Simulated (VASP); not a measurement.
# EuFe2P2 (I4/mmm) in VASP: single point with PBE

Aim: the single point of EuFe2P2 with PBE.

All numbers are computed with VASP 6.6.1; they aren't measurements. Logs are shortened: lines on timing, memory, paths and dates and some standing lists are left out, and cuts for length are marked.

## (1) The crystal as given

The structure is tetragonal, space group I4/mmm (No. 139). Conventional cell: a = 3.807 Å, b = 3.807 Å, c = 10.568 Å, α = 90.00°, β = 90.00°, γ = 90.00°. Eu (site symmetry 4/mmm) has 8 P at 3.10 Å and 8 Fe at 3.26 Å as nearest neighbours. Around Fe (site symmetry -4m2) lie 4 P at 2.20 Å. P (site symmetry 4mm) is surrounded by 4 Fe at 2.20 Å.

The cell is a database's computed one.

## (2) Single point, PBE, collinear spin, typed start

INCAR reads:

```
SYSTEM = EuFe2P2
ALGO = Normal
EDIFF = 1E-6
ENCUT = 520
GGA = PE
ISIF = 2
ISMEAR = 0
ISPIN = 2
LASPH = .TRUE.
LCHARG = .FALSE.
LMAXMIX = 6
LORBIT = 11
LREAL = .FALSE.
LWAVE = .FALSE.
MAGMOM = 7.35 0 0 0 0
NBANDS = 34
NELM = 150
PREC = Accurate
SIGMA = 0.1
```

KPOINTS reads:

```
k-points
0
G
  6 6 6
  0 0 0
```

POSCAR reads:

```
EuFe2P2
1.0
   -1.9037283290      1.9037283290      5.2842352554
    1.9037283290     -1.9037283290      5.2842352554
    1.9037283290      1.9037283290     -5.2842352554
Eu Fe P
1 2 2
Direct
    0.0000000000      0.0000000000      0.0000000000
    0.7500000000      0.2500000000      0.5000000000
    0.2500000000      0.7500000000      0.5000000000
    0.6463077253      0.6463077253      0.0000000000
    0.3536922747      0.3536922747      0.0000000000
```

Potentials or basis: VASP PAW PBE potentials, release 64 (Eu, Fe, P).

Started as:

```sh
> cat potpaw_PBE.64/Eu/POTCAR potpaw_PBE.64/Fe/POTCAR potpaw_PBE.64/P/POTCAR > POTCAR
> mpirun -np 1 vasp_std > vasp.out
```

OUTCAR:

```text
SYSTEM = EuFe2P2
   EDIFF = 1E-6
   ENCUT = 520
   GGA = PE
   ISIF = 2
   ISMEAR = 0
   ISPIN = 2
   LASPH = .TRUE.
   LORBIT = 11
   LREAL = .FALSE.
   NELM = 150
   PREC = Accurate

 ion  position               nearest neighbor table
   1  0.000  0.000  0.000-   4 3.10   4 3.10   5 3.10   4 3.10   5 3.10   5 3.10   4 3.10   5 3.10
                             2 3.26   3 3.26   2 3.26   3 3.26   2 3.26   2 3.26   3 3.26   3 3.26
   2  0.750  0.250  0.500-   5 2.20   4 2.20   5 2.20   4 2.20   3 2.69   3 2.69   3 2.69   3 2.69
                             1 3.26   1 3.26   1 3.26   1 3.26
   3  0.250  0.750  0.500-   5 2.20   4 2.20   5 2.20   4 2.20   2 2.69   2 2.69   2 2.69   2 2.69
                             1 3.26   1 3.26   1 3.26   1 3.26
   4  0.646  0.646  0.000-   3 2.20   2 2.20   2 2.20   3 2.20   1 3.10   1 3.10   1 3.10   1 3.10

   5  0.354  0.354  0.000-   2 2.20   3 2.20   3 2.20   2 2.20   1 3.10   1 3.10   1 3.10   1 3.10

  LATTYP: Found a body centered tetragonal cell.
 ALAT       =     3.8074566580
 C/A-ratio  =     2.7757296957

  Lattice vectors:

 A1 = (  -1.9037283290,   1.9037283290,   5.2842352554)
 A2 = (   1.9037283290,  -1.9037283290,   5.2842352554)
 A3 = (   1.9037283290,   1.9037283290,  -5.2842352554)

Analysis of symmetry for initial positions (statically):
=====================================================================
 Subroutine PRICEL returns:
 Original cell was already a primitive cell.

 Routine SETGRP: Setting up the symmetry group for a
 body centered tetragonal supercell.

 Subroutine GETGRP returns: Found 16 space group operations
 (whereof 16 operations were pure point group operations)
 out of a pool of 16 trial point group operations.

The static configuration has the point symmetry D_4h.

Analysis of symmetry for dynamics (positions and initial velocities):
=====================================================================
 Subroutine PRICEL returns:
 Original cell was already a primitive cell.

 Routine SETGRP: Setting up the symmetry group for a
 body centered tetragonal supercell.

 Subroutine GETGRP returns: Found 16 space group operations
 (whereof 16 operations were pure point group operations)
 out of a pool of 16 trial point group operations.

The dynamic configuration has the point symmetry D_4h.

Analysis of structural, dynamic, and magnetic symmetry:
=====================================================================
 Subroutine PRICEL returns:
 Original cell was already a primitive cell.

 Routine SETGRP: Setting up the symmetry group for a
[... 149 lines left out ...]
   NGX = 23   NGY = 23   NGZ = 23

 number of electron      43.0000003 magnetization       6.8302335

 Free energy of the ion-electron system (eV)
  ---------------------------------------------------
  ext. energy  EPLUGINS =         0.00000000
  ---------------------------------------------------
  free energy    TOTEN  =       -43.34638949 eV

  energy without entropy =      -43.32923397  energy(sigma->0) =      -43.33781173

 E-fermi :   6.7335     XC(G=0): -11.7183

 val. band max:        6.7231305771   @ k =   0.1667   0.1667   0.1667
 cond. band min:       6.7388595851   @ k =   0.5000   0.5000   0.1667
 fundamental gap:      0.0157290080
 Fermi energy:         6.7335395594

 spin component 1

 k-point     1 :       0.0000    0.0000    0.0000
  band No.  band energies     occupation
      1     -34.4647      1.00000
      2     -13.2301      1.00000
      3     -13.1154      1.00000
      4     -13.1154      1.00000
      5      -6.1757      1.00000
      6      -3.5982      1.00000
[... 853 lines left out ...]
     32      11.1478      0.00000
     33      11.2490      0.00000

 [... further k-points ...]

 spin component 2

 k-point     1 :       0.0000    0.0000    0.0000
  band No.  band energies     occupation
      1     -31.4465      1.00000
      2     -11.1154      1.00000
      3     -10.9123      1.00000
      4     -10.9123      1.00000
      5      -6.1385      1.00000
      6      -3.5646      1.00000
[... 853 lines left out ...]
     32      11.8748      0.00000
     33      11.9117      0.00000

 [... further k-points ...]

 [bands above 33 left out]

------------------------ aborting loop because EDIFF is reached ----------------------------------------

  FORCE on cell =-STRESS in cart. coord.  units (eV):
  Direction    XX          YY          ZZ          XY          YZ          ZX
  --------------------------------------------------------------------------------------
  -------------------------------------------------------------------------------------
  Total        0.0458582      0.0458582     -0.1345833      0.0000000      0.0000000      0.0000000
  in kB        0.9591255      0.9591255     -2.8148143      0.0000000      0.0000000      0.0000000
  external PRESSURE =      -0.2988544 kB  Pullay stress =       0.0000000 kB

 VOLUME and BASIS-vectors are now :
 -----------------------------------------------------------------------------
  energy-cutoff  :      520.00
  volume of cell :       76.60
      direct lattice vectors                 reciprocal lattice vectors
    -1.903728329  1.903728329  5.284235255     0.000000000  0.262642517  0.094621071
     1.903728329 -1.903728329  5.284235255     0.262642517  0.000000000  0.094621071
     1.903728329  1.903728329 -5.284235255     0.262642517  0.262642517  0.000000000

 POSITION                                       TOTAL-FORCE (eV/Angst)
 -----------------------------------------------------------------------------------
      0.00000      0.00000      0.00000        -0.000000     -0.000000      0.000000
     -0.00000      1.90373      2.64212        -0.000000     -0.000000      0.000000
      1.90373     -0.00000      2.64212        -0.000000     -0.000000     -0.000000
      0.00000      0.00000      6.83048        -0.000000     -0.000000     -0.035533
      0.00000      0.00000      3.73799         0.000000      0.000000      0.035533
 -----------------------------------------------------------------------------------
    total drift:                                0.000000     -0.000000      0.000000

  FREE ENERGIE OF THE ION-ELECTRON SYSTEM (eV)
  ---------------------------------------------------
  free  energy   TOTEN  =       -43.3463894941 eV

  energy  without entropy=      -43.3292339677  energy(sigma->0) =      -43.33781173

 total charge

# of ion       s       p       d       f       tot
--------------------------------------------------
    1        2.033   5.746   0.433   6.529  14.741
    2        0.450   0.618   6.579   0.000   7.647
    3        0.450   0.618   6.579   0.000   7.647
    4        1.022   1.486   0.000   0.000   2.509
    5        1.022   1.486   0.000   0.000   2.509
--------------------------------------------------
tot          4.979   9.954  13.591   6.529  35.053

 magnetization (x)

# of ion       s       p       d       f       tot
--------------------------------------------------
    1       -0.012  -0.104   0.110   6.481   6.475
    2       -0.003   0.005  -0.024   0.000  -0.022
    3       -0.003   0.005  -0.024   0.000  -0.022
    4       -0.007  -0.018   0.000   0.000  -0.024
    5       -0.007  -0.018   0.000   0.000  -0.024
--------------------------------------------------
tot         -0.032  -0.129   0.061   6.481   6.382
```

Run time: 13 min. Hardware: 1 thread of Intel Xeon Platinum 8259CL at 2.50GHz (Skylake/Cascade Lake), shared host; peak memory 0.51 GiB.

Results:

| Property | Result |
| --- | --- |
| Free energy | -43.3464 eV |
| Pressure | 0.0 GPa |
| Largest force | 0.036 eV/Å |
| Band gap on the k mesh | none (metal or under the smearing width) |
| Net moment | 6.83 μB per cell |
| Site moments | Eu +6.47; Fe -0.02; P -0.02 μB |
| Valence electrons inside the program's atomic spheres | Eu 14.74; Fe 7.65; P 2.51 |

Forces in eV/Å, atoms in the order of the input:
```
Eu   0.000  0.000  0.000
Fe   0.000  0.000  0.000
Fe   0.000  0.000  0.000
P    0.000  0.000 -0.036
P    0.000  0.000  0.036
```

Levels at points of the mesh, in eV from the Fermi level:
Spin up:
```
           k point  band 21  band 22  band 23  band 24  band 25  band 26  band 27  band 28  band 29  band 30
(0.00, 0.00, 0.00)    -0.33    -0.33    -0.29    -0.29    -0.15    -0.11     0.57     2.69     2.69     3.58
(0.50, 0.00, 0.00)    -0.40    -0.34    -0.33    -0.28    -0.14     0.64     1.01     1.72     2.39     3.25
(0.50, 0.50, 0.00)    -0.44    -0.43    -0.34    -0.32    -0.27    -0.27     0.18     0.85     0.85     4.18
(0.50, 0.50, 0.50)    -0.38    -0.38    -0.35     0.24     0.24     0.57     1.17     1.26     2.82     2.82
```
Spin down:
| k point | band 16 | band 17 | band 18 | band 19 | band 20 | band 21 |
| --- | --- | --- | --- | --- | --- | --- |
| (0.00, 0.00, 0.00) | -0.43 | -0.26 | -0.26 | 0.51 | 0.55 | 2.39 |
| (0.50, 0.00, 0.00) | -1.46 | -1.03 | -0.82 | 0.88 | 1.24 | 1.39 |
| (0.50, 0.50, 0.00) | -1.05 | -0.62 | -0.62 | -0.61 | -0.45 | 0.83 |
| (0.50, 0.50, 0.50) | -0.24 | 0.01 | 0.01 | 0.55 | 0.96 | 1.72 |

Caveat: the k mesh is coarse (spacing up to 0.39 Å⁻¹), so the values aren't converged; spin-orbit coupling is left out, which moves the levels of the heavy elements; without U or exact exchange the f levels are misplaced, which can shift volumes. The state reached can hang on the start; a lower one may exist.
